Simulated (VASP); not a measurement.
# CuSn (P6_3/mmc) in VASP: a series of runs

Aim: see how the results for CuSn move with the level of theory and the settings. Levels: BLYP, LDA, PBEsol. Tasks: single point.

All numbers are computed with VASP 6.6.1; they aren't measurements. Logs are shortened: lines on timing, memory, paths and dates and some standing lists are left out, and cuts for length are marked.

## (1) The cell of the first run

The structure is hexagonal, space group P6_3/mmc (No. 194). The conventional cell has a = 4.190 Å, b = 4.190 Å, c = 5.086 Å, α = 90.00°, β = 90.00°, γ = 120.00°. Cu (site symmetry -3m) has 2 Cu at 2.54 Å and 6 Sn at 2.73 Å within 3.4 Å. Within 3.6 Å of Sn (site symmetry -6m2) lie 6 Cu at 2.73 Å and 6 Sn at 3.51 Å.

## (2) Single point, BLYP

INCAR

```
PREC = Accurate ; ENCUT = 520
EDIFF = 1E-7 ; ISMEAR = -1
SIGMA = 0.15 ; LREAL = False
LASPH = True ; NELM = 100
ALGO = Normal ; ISIF = 2
LWAVE = False ; LCHARG = False
GGA = B5 ; ALDAX = 1.0
AGGAX = 1.0 ; AGGAC = 1.0
ALDAC = 0.0 ; NBANDS = 33
```

KPOINTS

```
Automatic mesh
0
Gamma
  7 7 5
```

POSCAR

```
CuSn
1.0
    4.1900000000      0.0000000000      0.0000000000
   -2.0950000000      3.6286464400      0.0000000000
    0.0000000000      0.0000000000      5.0860000000
Cu Sn
2 2
Direct
    0.0000000000      0.0000000000      0.0000000000
    0.0000000000      0.0000000000      0.5000000000
    0.3333333300      0.6666666700      0.2500000000
    0.6666666700      0.3333333300      0.7500000000
```

Potentials or basis: VASP PAW PBE potentials, release 64 (Cu, Sn_d).

On the command line:

```sh
> cat potpaw_PBE.64/Cu/POTCAR potpaw_PBE.64/Sn_d/POTCAR > POTCAR
> mpirun -np 1 vasp_std > vasp.out
```

OUTCAR:

```text
PREC = Accurate
   ENCUT = 520
   EDIFF = 1E-7
   ISMEAR = -1
   LREAL = False
   LASPH = True
   NELM = 100
   ISIF = 2
   GGA = B5

 ion  position               nearest neighbor table
   1  0.000  0.000  0.000-   2 2.54   2 2.54   4 2.73   3 2.73   3 2.73   4 2.73   4 2.73   3 2.73

   2  0.000  0.000  0.500-   1 2.54   1 2.54   4 2.73   3 2.73   3 2.73   4 2.73   4 2.73   3 2.73

   3  0.333  0.667  0.250-   1 2.73   2 2.73   1 2.73   2 2.73   1 2.73   2 2.73   4 3.51   4 3.51
                             4 3.51   4 3.51   4 3.51   4 3.51
   4  0.667  0.333  0.750-   1 2.73   2 2.73   1 2.73   2 2.73   1 2.73   2 2.73   3 3.51   3 3.51
                             3 3.51   3 3.51   3 3.51   3 3.51

  LATTYP: Found a hexagonal cell.
 ALAT       =     4.1900000000
 C/A-ratio  =     1.2138424821

  Lattice vectors:

 A1 = (   4.1900000000,   0.0000000000,   0.0000000000)
 A2 = (  -2.0950000000,   3.6286464400,   0.0000000000)
 A3 = (   0.0000000000,   0.0000000000,   5.0860000000)

Analysis of symmetry for initial positions (statically):
=====================================================================
 Subroutine PRICEL returns:
 Original cell was already a primitive cell.

 Routine SETGRP: Setting up the symmetry group for a
 hexagonal supercell.

 Subroutine GETGRP returns: Found 24 space group operations
 (whereof 12 operations were pure point group operations)
 out of a pool of 24 trial point group operations.

The static configuration has the point symmetry D_3d.
 The point group associated with its full space group is D_6h.

Analysis of symmetry for dynamics (positions and initial velocities):
=====================================================================
 Subroutine PRICEL returns:
 Original cell was already a primitive cell.

 Routine SETGRP: Setting up the symmetry group for a
 hexagonal supercell.

 Subroutine GETGRP returns: Found 24 space group operations
 (whereof 12 operations were pure point group operations)
 out of a pool of 24 trial point group operations.

The dynamic configuration has the point symmetry D_3d.
 The point group associated with its full space group is D_6h.

 Subroutine INISYM returns: Found 24 space group operations
 (whereof 12 operations are pure point group operations),
 and found     1 'primitive' translations

----------------------------------------------------------------------------------------

                                     Primitive cell

  volume of cell :      77.3277

  direct lattice vectors                    reciprocal lattice vectors
     4.190000000  0.000000000  0.000000000     0.238663484  0.137792427  0.000000000
    -2.095000000  3.628646440  0.000000000     0.000000000  0.275584854  0.000000000
     0.000000000  0.000000000  5.086000000     0.000000000  0.000000000  0.196618168

  length of vectors
     4.190000000  4.189999998  5.086000000     0.275584854  0.275584854  0.196618168

  position of ions in fractional coordinates (direct lattice)
     0.000000000  0.000000000  0.000000000
     0.000000000  0.000000000  0.500000000
     0.333333330  0.666666670  0.250000000
     0.666666670  0.333333330  0.750000000

  ion indices of the primitive-cell ions
   primitive index   ion index
                 1           1
                 2           2
                 3           3
                 4           4

----------------------------------------------------------------------------------------

 KPOINTS: Automatic mesh

Automatic generation of k-mesh.
 Grid dimensions read from file:
 generate k-points for:    7    7    5

 Generating k-lattice:

  Cartesian coordinates                     Fractional coordinates (reciprocal lattice)
     0.034094783  0.019684632  0.000000000     0.142857143  0.000000000  0.000000000
     0.000000000  0.039369265  0.000000000     0.000000000  0.142857143  0.000000000
     0.000000000  0.000000000  0.039323634     0.000000000  0.000000000  0.200000000

  Length of vectors
     0.039369265  0.039369265  0.039323634

  Shift w.r.t. Gamma in fractional coordinates (k-lattice)
     0.000000000  0.000000000  0.000000000

 Subroutine IBZKPT returns following result:
 ===========================================

 Found     24 irreducible k-points:

 Following reciprocal coordinates:
            Coordinates               Weight
  0.000000  0.000000  0.000000      1.000000
  0.142857  0.000000  0.000000      6.000000
  0.285714  0.000000  0.000000      6.000000
  0.428571  0.000000  0.000000      6.000000
  0.142857  0.142857  0.000000      6.000000
  0.285714  0.142857  0.000000     12.000000
[... 16 lines left out ...]
  0.428571  0.142857  0.400000     12.000000
  0.285714  0.285714  0.400000     12.000000
   k-points           NKPTS =     24   k-points in BZ     NKDIM =     24   number of bands    NBANDS=     33
   number of dos      NEDOS =    301   number of ions     NIONS =      4
   total plane-waves  NPLWV =  40960
   dimension x,y,z NGX =    32 NGY =   32 NGZ =   40
   dimension x,y,z NGXF=    64 NGYF=   64 NGZF=   80
   ions per type =               2   2
   NGX,Y,Z   is equivalent  to a cutoff of  12.70, 12.70, 13.07 a.u.
   NGXF,Y,Z  is equivalent  to a cutoff of  25.39, 25.39, 26.15 a.u.
 SYSTEM =  unknown system
   PREC   = accura    normal or accurate (medium, high low for compatibility)
   ISTART =      0    job   : 0-new  1-cont  2-samecut
   ICHARG =      2    charge: 1-file 2-atom 10-const
   ISPIN  =      1    spin polarized calculation?
   LNONCOLLINEAR =      F non collinear calculations
   LSORBIT =      F    spin-orbit coupling
   LASPH  =      T    aspherical Exc in radial PAW
   ENCUT  =  520.0 eV  38.22 Ry    6.18 a.u.   7.79  7.79  9.46*2*pi/ulx,y,z
   NELM   =    100;   NELMIN=  2; NELMDL= -5     # of ELM steps
   EDIFF  = 0.1E-06   stopping-criterion for ELM
   LREAL  =      F    real-space projection
   EDIFFG = 0.1E-05   stopping-criterion for IOM
   NSW    =      0    number of steps for IOM
   IBRION =     -1    ionic relax: 0-MD 1-quasi-New 2-CG
   NFREE  =      0    steps in history (QN), initial steepest desc. (CG)
   ISIF   =      2    stress and relaxation
   ISYM   =      2    0-nonsym 1-usesym 2-fastsym
   POTIM  = 0.5000    time-step for ionic-motion
   TEBEG  =    0.0;   TEEND  =   0.0 temperature during run
   PSTRESS=    0.0 pullay stress
   NELECT =      50.0000    total number of electrons
   NUPDOWN=      -1.0000    fix difference up-down
   EMIN   =  10.00;   EMAX   =-10.00  energy-range for DOS
   EFERMI =   0.00;   METHOD = LEGACY
   ISMEAR =    -1;   SIGMA  =   0.15  broadening in eV -4-tet -1-fermi 0-gaus
   EFERMI_NEDOS =   21; number of points for ismear=-14 and -15
   IALGO  =     38    algorithm
   IMIX   =      4    mixing-type and parameters
     AMIX     =   0.40;   BMIX     =  1.00
     AMIX_MAG =   1.60;   BMIX_MAG =  1.00
  volume/ion in A,a.u.               =      19.33       130.46
  Fermi-wavevector in a.u.,A,eV,Ry     =   1.415641  2.675174 27.266615  2.004040
  Thomas-Fermi vector in A             =   2.537058
   LORBIT       =      0    0 simple, 1 ext, 2 COOP (PROOUT), +10 PAW based schemes
   GGA     = B5    functional components
   LHFCALC =     F    Hartree Fock is set to
   AEXX    =    0.0000 exact exchange contribution
   IVDW    =     0    specifies the selected vdW correction
   LEPSILON=     F    determine dielectric tensor
   LRPA    =     F    only Hartree local field effects (RPA)
 non-spin polarized calculation
  energy-cutoff  :      520.00
  volume of cell :       77.33
 maximum number of plane-waves:      2101
 NGX is ok and might be reduce to    32
   NGX = 15   NGY = 15   NGZ = 19

 number of electron      49.9999985 magnetization

 Free energy of the ion-electron system (eV)
  ---------------------------------------------------
  ext. energy  EPLUGINS =         0.00000000
  ---------------------------------------------------
  free energy    TOTEN  =       -12.09790152 eV

  energy without entropy =      -11.99419168  energy(sigma->0) =      -12.04604660

 E-fermi :   8.4198     XC(G=0): -10.4571

 val. band max:        8.4061940937   @ k =   0.4286   0.0000   0.2000
 cond. band min:       8.5839302524   @ k =   0.1429   0.0000   0.0000
 fundamental gap:      0.1777361587
 Fermi energy:         8.4198457949

 k-point     1 :       0.0000    0.0000    0.0000
  band No.  band energies     occupation
      1     -12.9707      2.00000
      2     -12.9707      2.00000
      3     -12.9412      2.00000
      4     -12.9057      2.00000
      5     -12.9057      2.00000
      6     -12.9008      2.00000
[... 25 lines left out ...]
     32      15.7217      0.00000
     33      15.9760      0.00000

 k-point     2 :       0.1429    0.0000    0.0000
  band No.  band energies     occupation
      1     -12.9739      2.00000
      2     -12.9687      2.00000
      3     -12.9411      2.00000
      4     -12.9153      2.00000
      5     -12.9044      2.00000
      6     -12.8963      2.00000
[... 25 lines left out ...]
     32      15.0800      0.00000
     33      15.4780      0.00000

 k-point     3 :       0.2857    0.0000    0.0000
  band No.  band energies     occupation
      1     -12.9804      2.00000
      2     -12.9661      2.00000
      3     -12.9456      2.00000
      4     -12.9187      2.00000
      5     -12.8990      2.00000
      6     -12.8891      2.00000
[... 25 lines left out ...]
     32      14.7680      0.00000
     33      16.2518      0.00000

 k-point     4 :       0.4286    0.0000    0.0000
  band No.  band energies     occupation
      1     -12.9851      2.00000
      2     -12.9667      2.00000
      3     -12.9525      2.00000
      4     -12.9140      2.00000
      5     -12.8945      2.00000
      6     -12.8938      2.00000
[... 673 lines left out ...]
     32      16.7121      0.00000
     33      17.3828      0.00000

 k-point    23 :       0.4286    0.1429    0.4000
  band No.  band energies     occupation
      1     -12.9555      2.00000
      2     -12.9491      2.00000
      3     -12.9428      2.00000
      4     -12.9158      2.00000
      5     -12.9146      2.00000
      6     -12.8964      2.00000
[... 25 lines left out ...]
     32      17.8920      0.00000
     33      18.0037      0.00000

 k-point    24 :       0.2857    0.2857    0.4000
  band No.  band energies     occupation
      1     -12.9541      2.00000
      2     -12.9484      2.00000
      3     -12.9450      2.00000
      4     -12.9123      2.00000
      5     -12.9052      2.00000
      6     -12.8957      2.00000
[... 25 lines left out ...]
     32      16.3030      0.00000
     33      16.7787      0.00000

------------------------ aborting loop because EDIFF is reached ----------------------------------------

  FORCE on cell =-STRESS in cart. coord.  units (eV):
  Direction    XX          YY          ZZ          XY          YZ          ZX
  --------------------------------------------------------------------------------------
  -------------------------------------------------------------------------------------
  Total        2.8515720      2.8515720      3.1745179      0.0000000      0.0000000      0.0000000
  in kB       59.0826403     59.0826403     65.7738609      0.0000000      0.0000000      0.0000000
  external PRESSURE =      61.3130472 kB  Pullay stress =       0.0000000 kB

 VOLUME and BASIS-vectors are now :
 -----------------------------------------------------------------------------
  energy-cutoff  :      520.00
  volume of cell :       77.33
      direct lattice vectors                 reciprocal lattice vectors
     4.190000000  0.000000000  0.000000000     0.238663484  0.137792427  0.000000000
    -2.095000000  3.628646440  0.000000000     0.000000000  0.275584854  0.000000000
     0.000000000  0.000000000  5.086000000     0.000000000  0.000000000  0.196618168

 POSITION                                       TOTAL-FORCE (eV/Angst)
 -----------------------------------------------------------------------------------
      0.00000      0.00000      0.00000         0.000000      0.000000     -0.000000
      0.00000      0.00000      2.54300         0.000000      0.000000     -0.000000
     -0.00000      2.41910      1.27150         0.000000     -0.000000     -0.000000
      2.09500      1.20955      3.81450        -0.000000      0.000000      0.000000
 -----------------------------------------------------------------------------------
    total drift:                                0.000000     -0.000000     -0.000000

  FREE ENERGIE OF THE ION-ELECTRON SYSTEM (eV)
  ---------------------------------------------------
  free  energy   TOTEN  =       -12.0979015170 eV

  energy  without entropy=      -11.9941916777  energy(sigma->0) =      -12.04604660
```

Wall time 1.8 min (1 thread of Intel Xeon 8259CL, shared host); peak memory 0.22 GiB.

What came out:

```yaml
Free_energy: -12.0979 eV
Pressure: 6.1 GPa
Band_gap_on_the_k_mesh: zero (bands 25 and 26 overlap by 3.77 eV)
```

Stress tensor (GPa, compression positive):
```
5.91 0.00 0.00
0.00 5.91 0.00
0.00 0.00 6.58
```

Caveat: the cell stands under pressure; the PAW data sets were made with another functional, which shifts forces and pressure a little; spin-orbit coupling is left out, which moves the levels of the heavy elements.

## (3) Single point, LDA

INCAR

```
SYSTEM = CuSn
ALGO     = Normal         ! electronic algorithm
EDIFF    = 1E-7           ! SCF threshold, eV
ENCUT    = 520            ! plane-wave cutoff, eV
GGA      = CA             ! functional
ISIF     = 2              ! what is computed and relaxed
ISMEAR   = -1             ! smearing method
LASPH    = .True.         ! aspherical terms in the spheres
LCHARG   = .False.        ! write CHGCAR
LREAL    = .False.        ! projectors in reciprocal space
LWAVE    = .False.        ! write WAVECAR
NBANDS   = 33             ! bands
NELM     = 80             ! most SCF steps
PREC     = Accurate       ! precision mode
SIGMA    = 0.15           ! smearing width, eV
```

KPOINTS

```
k-points
0
Gamma
  7 7 5
  0 0 0
```

POSCAR is that of step 2.

Potentials or basis: VASP PAW LDA potentials, release 64 (Cu, Sn_d).

On the command line:

```sh
> cat potpaw_LDA.64/Cu/POTCAR potpaw_LDA.64/Sn_d/POTCAR > POTCAR
> mpirun -np 1 vasp_std > vasp.out
```

Wall time 58 s (1 thread of Intel Xeon 8259CL, shared host); peak memory 0.19 GiB.

The run converged. Its results:

```yaml
Free_energy: -18.5280 eV
Pressure: -6.8 GPa
Band_gap_on_the_k_mesh: zero (bands 25 and 26 overlap by 3.78 eV)
```

Stress tensor (GPa, compression positive):
```
-6.85  0.00  0.00
 0.00 -6.85  0.00
 0.00  0.00 -6.67
```

Levels at points of the mesh, in eV from the Fermi level:
```
           k point  band 21  band 22  band 23  band 24  band 25  band 26  band 27  band 28  band 29  band 30
(0.00, 0.00, 0.00)    -2.70    -2.70    -1.27     1.20     1.20     2.29     2.29     3.44     3.71     5.67
```

Caveat: the cell stands under tension; spin-orbit coupling is left out, which moves the levels of the heavy elements.

## (4) Single point, PBEsol

INCAR

```
ALGO = Normal ; EDIFF = 1E-7
ENCUT = 520 ; GGA = PS
ISIF = 2 ; ISMEAR = -1
LASPH = True ; LCHARG = False
LREAL = False ; LWAVE = False
NBANDS = 33 ; NELM = 80
PREC = Accurate ; SIGMA = 0.15
```

KPOINTS

```
k-points
0
Gamma
  7 7 5
```

POSCAR is that of step 3.

Potentials or basis: VASP PAW PBE potentials, release 64 (Cu, Sn_d).

On the command line:

```sh
> cat potpaw_PBE.64/Cu/POTCAR potpaw_PBE.64/Sn_d/POTCAR > POTCAR
> mpirun -np 1 vasp_std > vasp.out
```

Wall time 79 s (1 thread of Intel Xeon 8259CL, shared host); peak memory 0.21 GiB.

The run converged. Its results:

| Item | Value |
| --- | --- |
| Free energy | -17.3443 eV |
| Pressure | -4.1 GPa |
| Band gap on the k mesh | zero (bands 25 and 26 overlap by 3.78 eV) |

Stress tensor (GPa, compression positive):
```
-4.21  0.00  0.00
 0.00 -4.21  0.00
 0.00  0.00 -3.95
```

Levels at points of the mesh, in eV from the Fermi level:
```
           k point  band 22  band 23  band 24  band 25  band 26  band 27  band 28  band 29
(0.00, 0.00, 0.00)    -2.66    -1.25     1.18     1.18     2.28     2.28     3.39     3.77
```

Caveat: the cell stands under tension; the PAW data sets were made with another functional, which shifts forces and pressure a little; spin-orbit coupling is left out, which moves the levels of the heavy elements.

## (5) Summary

| level | potentials or basis | gap on the mesh (eV) | pressure (GPa) |
| --- | --- | --- | --- |
| BLYP | VASP PAW PBE potentials, release 64 (Cu, Sn_d) | none | 6.1 |
| LDA | VASP PAW LDA potentials, release 64 (Cu, Sn_d) | none | -6.8 |
| PBEsol | VASP PAW PBE potentials, release 64 (Cu, Sn_d) | none | -4.1 |

Alike in all rows: task single point; no spin polarisation; cell as given; k mesh 7 × 7 × 5; cutoff (eV) 520; smearing fermi-dirac 0.15 eV.

Caveats: spin-orbit coupling is left out, which moves the levels of the heavy elements; the PAW data sets were made with another functional, which shifts forces and pressure a little (at least some runs); the cell stands under tension (at least some runs); the cell stands under pressure (at least some runs).

Absolute energies hang on the potentials; compare differences alone.
